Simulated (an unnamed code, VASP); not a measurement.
# Cross-check of MgTe2Pb between VASP and the unnamed code, part 2 of 2

One calculation is typed for both programs; each brings its own data sets and cutoff. How far apart do they land? The cell is invented: As first built, before any earlier steps moved the atoms: it takes the MgCdTe2 structure with some of its atoms replaced by other elements, volume scaled by an estimate. It may not be a known or stable phase. The cell comes out of the VASP series on this material, whose earlier steps may have relaxed, scaled or displaced it; both programs get it as it stands.

VASP 6.6.1 and the unnamed code.

So far: Starting point; the unnamed code: band structure, r2SCAN50.

## Step 3: VASP: band structure, r2SCAN50

Level of this step: r2SCAN50; plane waves and PAW (Pb_d, Te, Mg); invented cell (VASP).

The same cell, functional, mesh and smearing now go to VASP, with its own data sets and cutoff.

Lines of VASP's logs that name or quote its potential files are left out.

Contents of INCAR:

```
SYSTEM = MgTe2Pb
PREC = Accurate
ENCUT = 400
EDIFF = 1E-06
NELM = 100
ISMEAR = 0
SIGMA = 0.02
LREAL = .FALSE.
ALGO = Normal
LHFCALC = .TRUE.
AEXX = 0.5
METAGGA = R2SCAN
LASPH = .TRUE.
NBANDS = 20
PRECFOCK = Fast
HFRCUT = -1
LORBIT = 11
LWAVE = .FALSE.
LCHARG = .FALSE.
KPAR = 2
```

Contents of POSCAR:

```
MgTe2Pb
1.0
    4.8556872069      0.0000000000      0.0000000000
    0.0000000000      4.8556872069      0.0000000000
    0.0000000000      0.0000000000      6.9888935447
Pb Te Mg
1 2 1
Direct
    0.0000000000      0.0000000000      0.0000000000
    0.0000000000      0.5000000000      0.2884569215
    0.5000000000      0.0000000000      0.7115430785
    0.5000000000      0.5000000000      0.5000000000
```

Contents of KPOINTS:

```
Automatic mesh
0
Gamma
3 3 2
0 0 0
```

Contents of KPOINTS_OPT:

```
Line mode
6
Line-mode
Reciprocal
  0.00000000   0.00000000   0.00000000 GAMMA
  0.00000000   0.50000000   0.00000000 X

  0.00000000   0.50000000   0.00000000 X
  0.50000000   0.50000000   0.00000000 M

  0.50000000   0.50000000   0.00000000 M
  0.00000000   0.00000000   0.00000000 GAMMA

  0.00000000   0.00000000   0.00000000 GAMMA
  0.00000000   0.00000000   0.50000000 Z

  0.00000000   0.00000000   0.50000000 Z
  0.00000000   0.50000000   0.50000000 R

  0.00000000   0.50000000   0.50000000 R
  0.50000000   0.50000000   0.50000000 A

  0.50000000   0.50000000   0.50000000 A
  0.00000000   0.00000000   0.50000000 Z

  0.00000000   0.50000000   0.00000000 X
  0.00000000   0.50000000   0.50000000 R

  0.50000000   0.50000000   0.00000000 M
  0.50000000   0.50000000   0.50000000 A
```

The projector-augmented-wave data sets are Pb_d, Te and Mg (PBE family, release 64).

The run is started by

```console
> mpirun -np 4 vasp_std
```

Numbers of over 12 decimals in the logs are rounded to 6 here.

The log of the run:

```text
[banner, memory and clock lines left out]
running    4 mpi-ranks, on    1 nodes
 distrk:  each k-point on    2 cores,    2 groups
 distr:  one band on    1 cores,    2 groups

 POSCAR found type information on POSCAR PbTeMg
 POSCAR found :  3 types and       4 ions
|                                                                             |
|               ----> ADVICE to this user running VASP <----                  |
|                                                                             |
|     You enforced a specific xc type in the INCAR file but a different       |
|     [... a line on the potential file left out ...]
|     I HOPE YOU KNOW WHAT YOU ARE DOING!                                     |
|                                                                             |

 LDA part: xc-table for (None), standard interpolation
 found WAVECAR, reading the header
 POSCAR, INCAR and KPOINTS ok, starting setup
 FFT: planning ... GRIDC
 FFT: planning ... GRID_SOFT
 FFT: planning ... GRID
 HFRCUT set to (new)   8.913151
 reading WAVECAR
 the WAVECAR file was read successfully
 initial charge from wavefunction
 entering main loop
       N       E                     dE             d eps       ncg     rms          rms(c)
DAV:   1    -0.731369691640E+02   -0.73137E+02   -0.89521E+00   256   0.227E+01    0.385E+01
DAV:   2    -0.732981970266E+02   -0.16123E+00   -0.49523E-01   336   0.522E+00    0.308E+01
DAV:   3    -0.732911648206E+02    0.70322E-02   -0.15340E-02   284   0.980E-01    0.193E+01
DAV:   4    -0.732827806867E+02    0.83841E-02   -0.70476E-03   272   0.706E-01    0.116E+01
DAV:   5    -0.732809637090E+02    0.18170E-02   -0.61623E-03   260   0.489E-01    0.694E+00
DAV:   6    -0.732810037576E+02   -0.40049E-04   -0.24051E-03   276   0.289E-01    0.411E+00
DAV:   7    -0.732809670713E+02    0.36686E-04   -0.45762E-04   280   0.150E-01    0.243E+00
DAV:   8    -0.732808782689E+02    0.88802E-04   -0.11139E-04   284   0.840E-02    0.143E+00
DAV:   9    -0.732808464026E+02    0.31866E-04   -0.73485E-05   264   0.491E-02    0.836E-01
DAV:  10    -0.732808453695E+02    0.10330E-05   -0.35818E-05   316   0.245E-02    0.490E-01
DAV:  11    -0.732808466605E+02   -0.12909E-05   -0.75788E-06   284   0.137E-02    0.282E-01
DAV:  12    -0.732808464269E+02    0.23360E-06   -0.80243E-07   156   0.799E-03
   1 F= -.73280846E+02 E0= -.73280846E+02  d E =-.547384E-20
 Start KPOINTS_OPT (optional k-point list driver)
k-point batch [1-6\54]
       N       E                     dE             ncg
DAV:   1     0.133165888365E+03   -0.14544E+04      248
DAV:   2    -0.141937465154E+04   -0.15525E+04      252
DAV:   3    -0.160720085381E+04   -0.18783E+03      288
DAV:   4    -0.161843838848E+04   -0.11238E+02      328
DAV:   5    -0.161876419167E+04   -0.32580E+00      304
DAV:   6    -0.161878083816E+04   -0.16646E-01      320
DAV:   7    -0.161878175857E+04   -0.92041E-03      316
DAV:   8    -0.161878178332E+04   -0.24749E-04      324
DAV:   9    -0.161878178419E+04   -0.87415E-06      236
[...]
k-point batch [49-54\54]
       N       E                     dE             ncg
DAV:   1     0.703339903554E+01   -0.42470E+04      240
DAV:   2    -0.147888356179E+04   -0.14859E+04      260
DAV:   3    -0.165290969777E+04   -0.17403E+03      284
DAV:   4    -0.166205891470E+04   -0.91492E+01      360
DAV:   5    -0.166227613042E+04   -0.21722E+00      300
DAV:   6    -0.166228196036E+04   -0.58299E-02      348
DAV:   7    -0.166228211469E+04   -0.15433E-03      296
DAV:   8    -0.166228211884E+04   -0.41509E-05      332
DAV:   9    -0.166228211915E+04   -0.31018E-06      196
```

Parts of OUTCAR (step 3):

```text
ion  position               nearest neighbor table
   1  0.000  0.000  0.000-   2 3.16   3 3.16   2 3.16   3 3.16
   2  0.000  0.500  0.288-   4 2.84   4 2.84   1 3.16   1 3.16
   3  0.500  0.000  0.712-   4 2.84   4 2.84   1 3.16   1 3.16
   4  0.500  0.500  0.500-   2 2.84   3 2.84   3 2.84   2 2.84

  LATTYP: Found a simple tetragonal cell.
 ALAT       =     4.8556872069
 C/A-ratio  =     1.4393212015

 Subroutine GETGRP returns: Found  8 space group operations
 (whereof  8 operations were pure point group operations)

The static configuration has the point symmetry D_2d.

 Found      6 irreducible k-points:

   k-points           NKPTS =      6   k-points in BZ     NKDIM =     18   number of bands    NBANDS=     20

   dimension x,y,z NGX =    32 NGY =   32 NGZ =   48
   dimension x,y,z NGXF=    64 NGYF=   64 NGZF=   96

   ENCUT  =  400.0 eV  29.40 Ry    5.42 a.u.   7.92  7.92 11.40*2*pi/ulx,y,z

   NELECT =      28.0000    total number of electrons

 k-points in reciprocal lattice and weights: Automatic mesh
   0.00000000  0.00000000  0.00000000       0.056
   0.33333333  0.00000000  0.00000000       0.222
   0.33333333  0.33333333  0.00000000       0.222
   0.00000000  0.00000000  0.50000000       0.056
   0.33333333  0.00000000  0.50000000       0.222
   0.33333333  0.33333333  0.50000000       0.222

  exchange ACFDT corr.  =         0.00000000  see jH, gK, PRB 81, 115126

 average (electrostatic) potential at core
       1 -85.1250       2 -84.4433       3 -84.4433       4 -31.5334

 E-fermi :   1.2328

 k-point     1 :       0.0000    0.0000    0.0000
  band No.  band energies     occupation
    ...
     10      -1.7478      2.00000
     11      -0.8556      2.00000
     12      -0.5705      2.00000
     13      -0.2305      2.00000
     14      -0.2305      2.00000
     15       5.1489      0.00000
     16       5.6126      0.00000
     17       6.1860      0.00000
     18       6.1860      0.00000
     19       7.0429      0.00000
    ...

 k-point     2 :       0.3333    0.0000    0.0000
  band No.  band energies     occupation
    ...
     10      -2.5013      2.00000
     11      -1.4124      2.00000
     12      -1.3118      2.00000
     13      -0.5092      2.00000
     14       1.0167      2.00000
     15       5.6103      0.00000
     16       6.4724      0.00000
     17       6.5167      0.00000
     18       6.8709      0.00000
     19       8.8517      0.00000
    ...

 k-point     3 :       0.3333    0.3333    0.0000
  band No.  band energies     occupation
    ...
     10      -2.1772      2.00000
     11      -2.0241      2.00000
     12      -1.4277      2.00000
     13      -1.2907      2.00000
     14       0.6589      2.00000
     15       4.9649      0.00000
     16       5.6625      0.00000
     17       7.5909      0.00000
     18       7.9724      0.00000
     19       9.3839      0.00000
    ...

  energy-cutoff  :      400.00
  volume of cell :      164.78
      direct lattice vectors                 reciprocal lattice vectors
     4.855687207  0.000000000  0.000000000     0.205944073  0.000000000  0.000000000
     0.000000000  4.855687207  0.000000000     0.000000000  0.205944073  0.000000000
     0.000000000  0.000000000  6.988893545     0.000000000  0.000000000  0.143084165

 POSITION                                       TOTAL-FORCE (eV/Angst)
 -----------------------------------------------------------------------------------
      0.00000      0.00000      0.00000        -0.000000      0.000000      0.000000
      0.00000      2.42784      2.01599        -0.000000     -0.000000     -0.087835
      2.42784      0.00000      4.97290         0.000000      0.000000      0.087835
      2.42784      2.42784      3.49445        -0.000000      0.000000      0.000000
 -----------------------------------------------------------------------------------
    total drift:                                0.000006      0.000004     -0.000001

  FREE ENERGIE OF THE ION-ELECTRON SYSTEM (eV)
  ---------------------------------------------------
  free  energy   TOTEN  =       -73.2808464269 eV

  energy  without entropy=      -73.2808464269  energy(sigma->0) =      -73.28084643

 total charge
# of ion       s       p       d       tot
------------------------------------------
    1        1.535   0.504   9.824  11.863
    2        1.276   2.459   0.010   3.745
    3        1.276   2.459   0.010   3.745
    4        0.151   0.114   0.021   0.287
--------------------------------------------------
tot          4.239   5.536   9.865  19.640

[... 3 further parts left out ...]
```

The k-mesh is coarse for unscreened exact exchange, which converges slowly with it.

## Step 4: Side by side

Known differences besides the PAW data sets themselves: exact exchange at q = 0 is treated differently, which shows on coarse meshes; VASP keeps PBE cores, the unnamed code makes them for the functional; the data sets hold 56 valence electrons in the unnamed code (default PAW (the set named soft_2) files) and 28 in VASP; the cutoff is 500 eV in the unnamed code and 400 eV in VASP; VASP takes a coarser grid for exact exchange (PRECFOCK = Fast). Total energies have different zeros and are not compared.

Both answers:

```csv
quantity,unnamed code,VASP,difference
gap over the path points (eV),3.103,3.117,-0.013
```

Forces (eV/Å; atoms numbered as in POSCAR):

```csv
atom,"unnamed code x, y, z","VASP x, y, z"
Pb1,"0.000, 0.000, 0.000","0.000, 0.000, 0.000"
Te2,"0.000, 0.000, -0.085","0.000, 0.000, -0.088"
Te3,"0.000, 0.000, 0.085","0.000, 0.000, 0.088"
Mg4,"0.000, 0.000, 0.000","0.000, 0.000, 0.000"
```

Levels at points of the path, from each program's valence-band top (eV; 4 filled, then empty):

```csv
k (reciprocal lattice),unnamed code,VASP
0.000 0.000 0.000,-2.31 -2.11 -1.74 -1.74 3.61 4.12 4.59,-2.40 -2.11 -1.77 -1.77 3.61 4.07 4.64
0.000 0.400 0.000,-3.25 -2.65 -2.15 -0.39 4.28 5.01 5.08,-3.26 -2.69 -2.18 -0.42 4.29 5.06 5.09
0.300 0.500 0.000,-3.39 -3.21 -2.94 -0.96 3.61 3.62 5.79,-3.42 -3.20 -2.93 -0.97 3.62 3.63 5.80
0.500 0.500 0.000,-3.31 -3.31 -3.00 -1.67 3.10 3.10 5.20,-3.33 -3.33 -3.00 -1.67 3.12 3.12 5.21
0.300 0.300 0.000,-3.58 -2.85 -2.74 -0.68 3.50 4.42 6.04,-3.58 -2.84 -2.73 -0.69 3.50 4.45 6.03
0.000 0.000 0.100,-2.68 -1.79 -1.79 -1.73 3.58 4.19 4.66,-2.73 -1.82 -1.82 -1.77 3.58 4.14 4.70
0.000 0.000 0.500,-2.70 -2.52 -2.52 -0.65 3.25 5.01 5.14,-2.75 -2.54 -2.54 -0.66 3.21 4.99 5.15
0.000 0.400 0.500,-2.48 -2.44 -2.33 -1.71 3.71 4.68 5.27,-2.50 -2.48 -2.37 -1.75 3.67 4.74 5.30
0.300 0.500 0.500,-3.53 -3.06 -2.75 -0.38 4.37 4.44 6.10,-3.54 -3.06 -2.77 -0.40 4.40 4.42 6.11
0.500 0.500 0.500,-3.54 -3.54 -3.33 0.00 4.77 4.77 5.76,-3.56 -3.56 -3.36 0.00 4.77 4.77 5.83
```

The forces differ by 1.3 meV/Å r.m.s., which is 3.7 % of the r.m.s. force of 0.04 eV/Å (both taken over all components). Among the levels compared (up to four filled and three empty ones at each point), filled levels agree within 93 meV and empty ones within 77 meV.

## Step 5: VASP: band structure, PBE-EpsX

Levels along a path test the potential and the projectors away from the mesh points.

Changes to INCAR since step 3:

```diff
@@ -10,4 +10,4 @@
 LHFCALC = .TRUE.
-AEXX = 0.5
-METAGGA = R2SCAN
+AEXX = 0.134
+GGA = PE
 LASPH = .TRUE.
```

POSCAR is that of step 3.

KPOINTS is that of step 3.

KPOINTS_OPT is that of step 3.

The run is started by

```console
> mpirun -np 4 vasp_std
```

The log of the run:

```text
[banner, memory and clock lines left out]
running    4 mpi-ranks, on    1 nodes
[...]
LDA part: xc-table for (Slater+PW92), standard interpolation
 found WAVECAR, reading the header
 POSCAR, INCAR and KPOINTS ok, starting setup
[...]
HFRCUT set to (new)   8.913151
 reading WAVECAR
 the WAVECAR file was read successfully
 initial charge from wavefunction
 entering main loop
       N       E                     dE             d eps       ncg     rms          rms(c)
DAV:   1    -0.154772827361E+02   -0.15477E+02   -0.63307E-01   244   0.606E+00    0.561E+00
DAV:   2    -0.154806735374E+02   -0.33908E-02   -0.20077E-02   296   0.106E+00    0.357E+00
DAV:   3    -0.154801169927E+02    0.55654E-03   -0.16951E-03   344   0.287E-01    0.220E+00
DAV:   4    -0.154800305036E+02    0.86489E-04   -0.37581E-04   268   0.112E-01    0.133E+00
DAV:   5    -0.154800219630E+02    0.85406E-05   -0.48587E-05   300   0.519E-02    0.805E-01
DAV:   6    -0.154800210956E+02    0.86741E-06   -0.73634E-06   288   0.252E-02
   1 F= -.15480021E+02 E0= -.15480021E+02  d E =-.220821E-30
 Start KPOINTS_OPT (optional k-point list driver)
k-point batch [1-6\54]
       N       E                     dE             ncg
DAV:   1     0.143494543223E+03   -0.14441E+04      248
DAV:   2    -0.104677962477E+04   -0.11903E+04      248
DAV:   3    -0.117281102014E+04   -0.12603E+03      312
DAV:   4    -0.117859176143E+04   -0.57807E+01      288
DAV:   5    -0.117876462252E+04   -0.17286E+00      344
DAV:   6    -0.117876969505E+04   -0.50725E-02      352
DAV:   7    -0.117876975864E+04   -0.63585E-04      344
DAV:   8    -0.117876975957E+04   -0.93227E-06      264
[...]
k-point batch [49-54\54]
       N       E                     dE             ncg
DAV:   1     0.568246248931E+02   -0.41972E+04      240
DAV:   2    -0.109955579576E+04   -0.11564E+04      268
DAV:   3    -0.121170605358E+04   -0.11215E+03      300
DAV:   4    -0.121593074615E+04   -0.42247E+01      344
DAV:   5    -0.121601298407E+04   -0.82238E-01      316
DAV:   6    -0.121601570762E+04   -0.27236E-02      352
DAV:   7    -0.121601573893E+04   -0.31301E-04      320
DAV:   8    -0.121601573937E+04   -0.44810E-06      212
```

From OUTCAR (step 5):

```text
 POSITION                                       TOTAL-FORCE (eV/Angst)
 -----------------------------------------------------------------------------------
      0.00000      0.00000      0.00000         0.000000      0.000000      0.000000
      0.00000      2.42784      2.01599         0.000000     -0.000000     -0.062156
      2.42784      0.00000      4.97290         0.000000     -0.000000      0.062156
      2.42784      2.42784      3.49445         0.000000     -0.000000      0.000000
 -----------------------------------------------------------------------------------
    total drift:                                0.000002      0.000006     -0.000001

  FREE ENERGIE OF THE ION-ELECTRON SYSTEM (eV)
  ---------------------------------------------------
  free  energy   TOTEN  =       -15.4800210956 eV

  energy  without entropy=      -15.4800210956  energy(sigma->0) =      -15.48002110

[... 2 parts as in an earlier step ...]

[... 1 further part left out ...]
[key lines of the parts left out:]
E-fermi :   2.3678
```

## Step 6: unnamed code: band structure, PBE-EpsX

The same cell, functional, mesh and smearing now go to the unnamed code, which takes its cutoff from its data sets.

The cell comes out of the VASP series on this material, whose earlier steps may have relaxed, scaled or displaced it; both programs get it as it stands.

Contents of input.yaml:

```yaml
crystal:
  lattice:
    - [4.8556872069, 0.0, 0.0]
    - [0.0, 4.8556872069, 0.0]
    - [0.0, 0.0, 6.9888935447]
  atoms:
    - { symbol: Pb, position: [0.0, 0.0, 0.0] }
    - { symbol: Te, position: [0.0, 0.5, 0.2884569215] }
    - { symbol: Te, position: [0.5, 0.0, 0.7115430785] }
    - { symbol: Mg, position: [0.5, 0.5, 0.5] }
hamiltonian:
  xc: { exchange: pbe, correlation: pbe, exx: { coeff: 0.134 } }
  pseudopotentials: { kind: paw }
kpoints:
  mp_grid: { grid: [3, 3, 2] }
  band_path:
    path:
      - [0.0, 0.0, 0.0]
      - [0.0, 0.4, 0.0]
      - [0.3, 0.5, 0.0]
      - [0.5, 0.5, 0.0]
      - [0.3, 0.3, 0.0]
      - [0.0, 0.0, 0.1]
      - [0.0, 0.0, 0.5]
      - [0.0, 0.4, 0.5]
      - [0.3, 0.5, 0.5]
      - [0.5, 0.5, 0.5]
      - [0.3, 0.3, 0.5]
      - [0.0, 0.5, 0.1]
      - [0.5, 0.5, 0.0]
      - [0.5, 0.5, 0.5]
    npoints: 1
scf:
  occupations: { method: gaussian, width: 0.02 }
  n_extra_bands: 8
output:
  forces: true
  stress: true
  eigenvalues: true
```

The run is started by

```console
> dft run input.yaml --threads 4 --pin off --max-ram 9216MiB --backend cpu --events-out ev --progress --plain --runs-dir out
```

The log of the run:

```text
[...]
Crystal: 4 atoms, lattice volume = 164.782 Å³
Basis set: ecut = 420 eV, 3251 PW (Γ), exchange–correlation on 72×72×96 points (8 copies of the dense FFT grid, shifted against one another)
Bands: 36, of which v1, the nominal top of the filled ones, is band 28 counted from 1 (27 counted from 0)
Symmetry: 8 space group operations
[...]
k-points: 6 of 18
[...]
P = ⅓ Tr σ = -0.2150 GPa (-2.150 kbar)
--- Band table (eV; the first three rows and the last of 6) ---
  k-point 0: bands = [... 24 lower, 2.7442, 3.0862, 3.4698, 3.4698, 6.8130, 7.1402, 7.6041, 7.6041, ... 4 higher]
  k-point 1: bands = [... 24 lower, 2.6275, 2.7693, 2.7693, 4.2861, 6.4242, 7.8372, 8.1526, 8.2598, ... 4 higher]
  k-point 2: bands = [... 24 lower, 2.3686, 2.5320, 3.2251, 4.3924, 7.1883, 7.8923, 7.9354, 8.2173, ... 4 higher]
  k-point 5: bands = [... 24 lower, 1.7337, 2.3872, 2.7774, 4.4755, 7.0999, 7.9049, 8.9039, 9.4334, ... 4 higher]
[key lines of the parts left out:]
Free energy (F): -27796.641484 eV
Fermi energy:    5.449991 eV
```

It took 62 s on 4 threads of Arm Neoverse V1, shared host; peak memory 1.4 GiB.

## Step 7: Comparison

What differs besides the data sets and the points named for the pairs above, as far as they apply: the cutoff is 420 eV in the unnamed code and 400 eV in VASP. Total energies have different zeros and are not compared.

Compared:

```csv
quantity,unnamed code,VASP,difference
gap over the path points (eV),1.461,1.455,+0.006
```

Forces (eV/Å; atoms numbered as in POSCAR):

```csv
atom,"unnamed code x, y, z","VASP x, y, z"
Pb1,"0.000, 0.000, 0.000","0.000, 0.000, 0.000"
Te2,"0.000, 0.000, -0.060","0.000, 0.000, -0.062"
Te3,"0.000, 0.000, 0.060","0.000, 0.000, 0.062"
Mg4,"0.000, 0.000, 0.000","0.000, 0.000, 0.000"
```

Levels at points of the path, from each program's valence-band top (eV; 4 filled, then empty):

```csv
k (reciprocal lattice),unnamed code,VASP
0.000 0.000 0.000,-2.13 -1.78 -1.40 -1.40 1.94 2.27 2.73,-2.16 -1.78 -1.41 -1.41 1.93 2.25 2.74
0.000 0.400 0.000,-2.75 -2.20 -1.76 -0.38 2.51 3.10 3.20,-2.76 -2.21 -1.77 -0.39 2.50 3.10 3.20
0.300 0.500 0.000,-2.85 -2.70 -2.46 -0.85 1.91 1.91 3.87,-2.86 -2.70 -2.46 -0.85 1.90 1.90 3.86
0.500 0.500 0.000,-2.78 -2.78 -2.49 -1.39 1.46 1.46 3.37,-2.79 -2.79 -2.49 -1.40 1.46 1.46 3.36
0.300 0.300 0.000,-3.02 -2.40 -2.30 -0.64 1.80 2.63 4.03,-3.02 -2.40 -2.30 -0.65 1.80 2.64 4.02
0.000 0.000 0.100,-2.36 -1.54 -1.45 -1.45 1.92 2.33 2.79,-2.38 -1.54 -1.45 -1.45 1.91 2.31 2.79
0.000 0.000 0.500,-2.24 -2.10 -2.10 -0.58 1.55 2.97 3.28,-2.26 -2.11 -2.11 -0.59 1.54 2.95 3.27
0.000 0.400 0.500,-2.07 -2.01 -1.93 -1.49 1.86 2.83 3.39,-2.08 -2.02 -1.94 -1.50 1.84 2.83 3.39
0.300 0.500 0.500,-3.00 -2.59 -2.29 -0.35 2.56 2.58 4.24,-3.00 -2.59 -2.29 -0.36 2.56 2.58 4.25
0.500 0.500 0.500,-3.01 -3.01 -2.76 0.00 2.89 2.89 3.84,-3.01 -3.01 -2.77 0.00 2.89 2.89 3.85
```

The forces differ by 0.8 meV/Å r.m.s., which is 3.1 % of the r.m.s. force of 0.03 eV/Å (both taken over all components). Among the levels compared (up to four filled and three empty ones at each point), filled levels agree within 30 meV and empty ones within 24 meV.

## Step 8: Results

```json
{"difference in gap over the path points (band structure, r2SCAN50)": "-0.013 eV", "difference in gap over the path points (band structure, PBE-EpsX)": "0.0059 eV"}
```

**Reading.** The difference in gap over the path points is -0.013 eV (band structure, r2SCAN50), within the 0.08 eV picked in this series as the mark of a large difference. Differences of this kind measure data sets and numerical settings, not the functional's error against experiment.

[Lines on the potential files, build, host, timing and source positions are cut from VASP's logs without a mark.]

[Logs are printed without paths, hosts, clocks, repeated set-up lines and the standing remarks that a program may print on its own settings, such as how far it seeks lower states.]

[Hosts, paths, dates, database ids (printed as entryN), source tags and the programs' standing remarks are cut or masked in the printed files.]
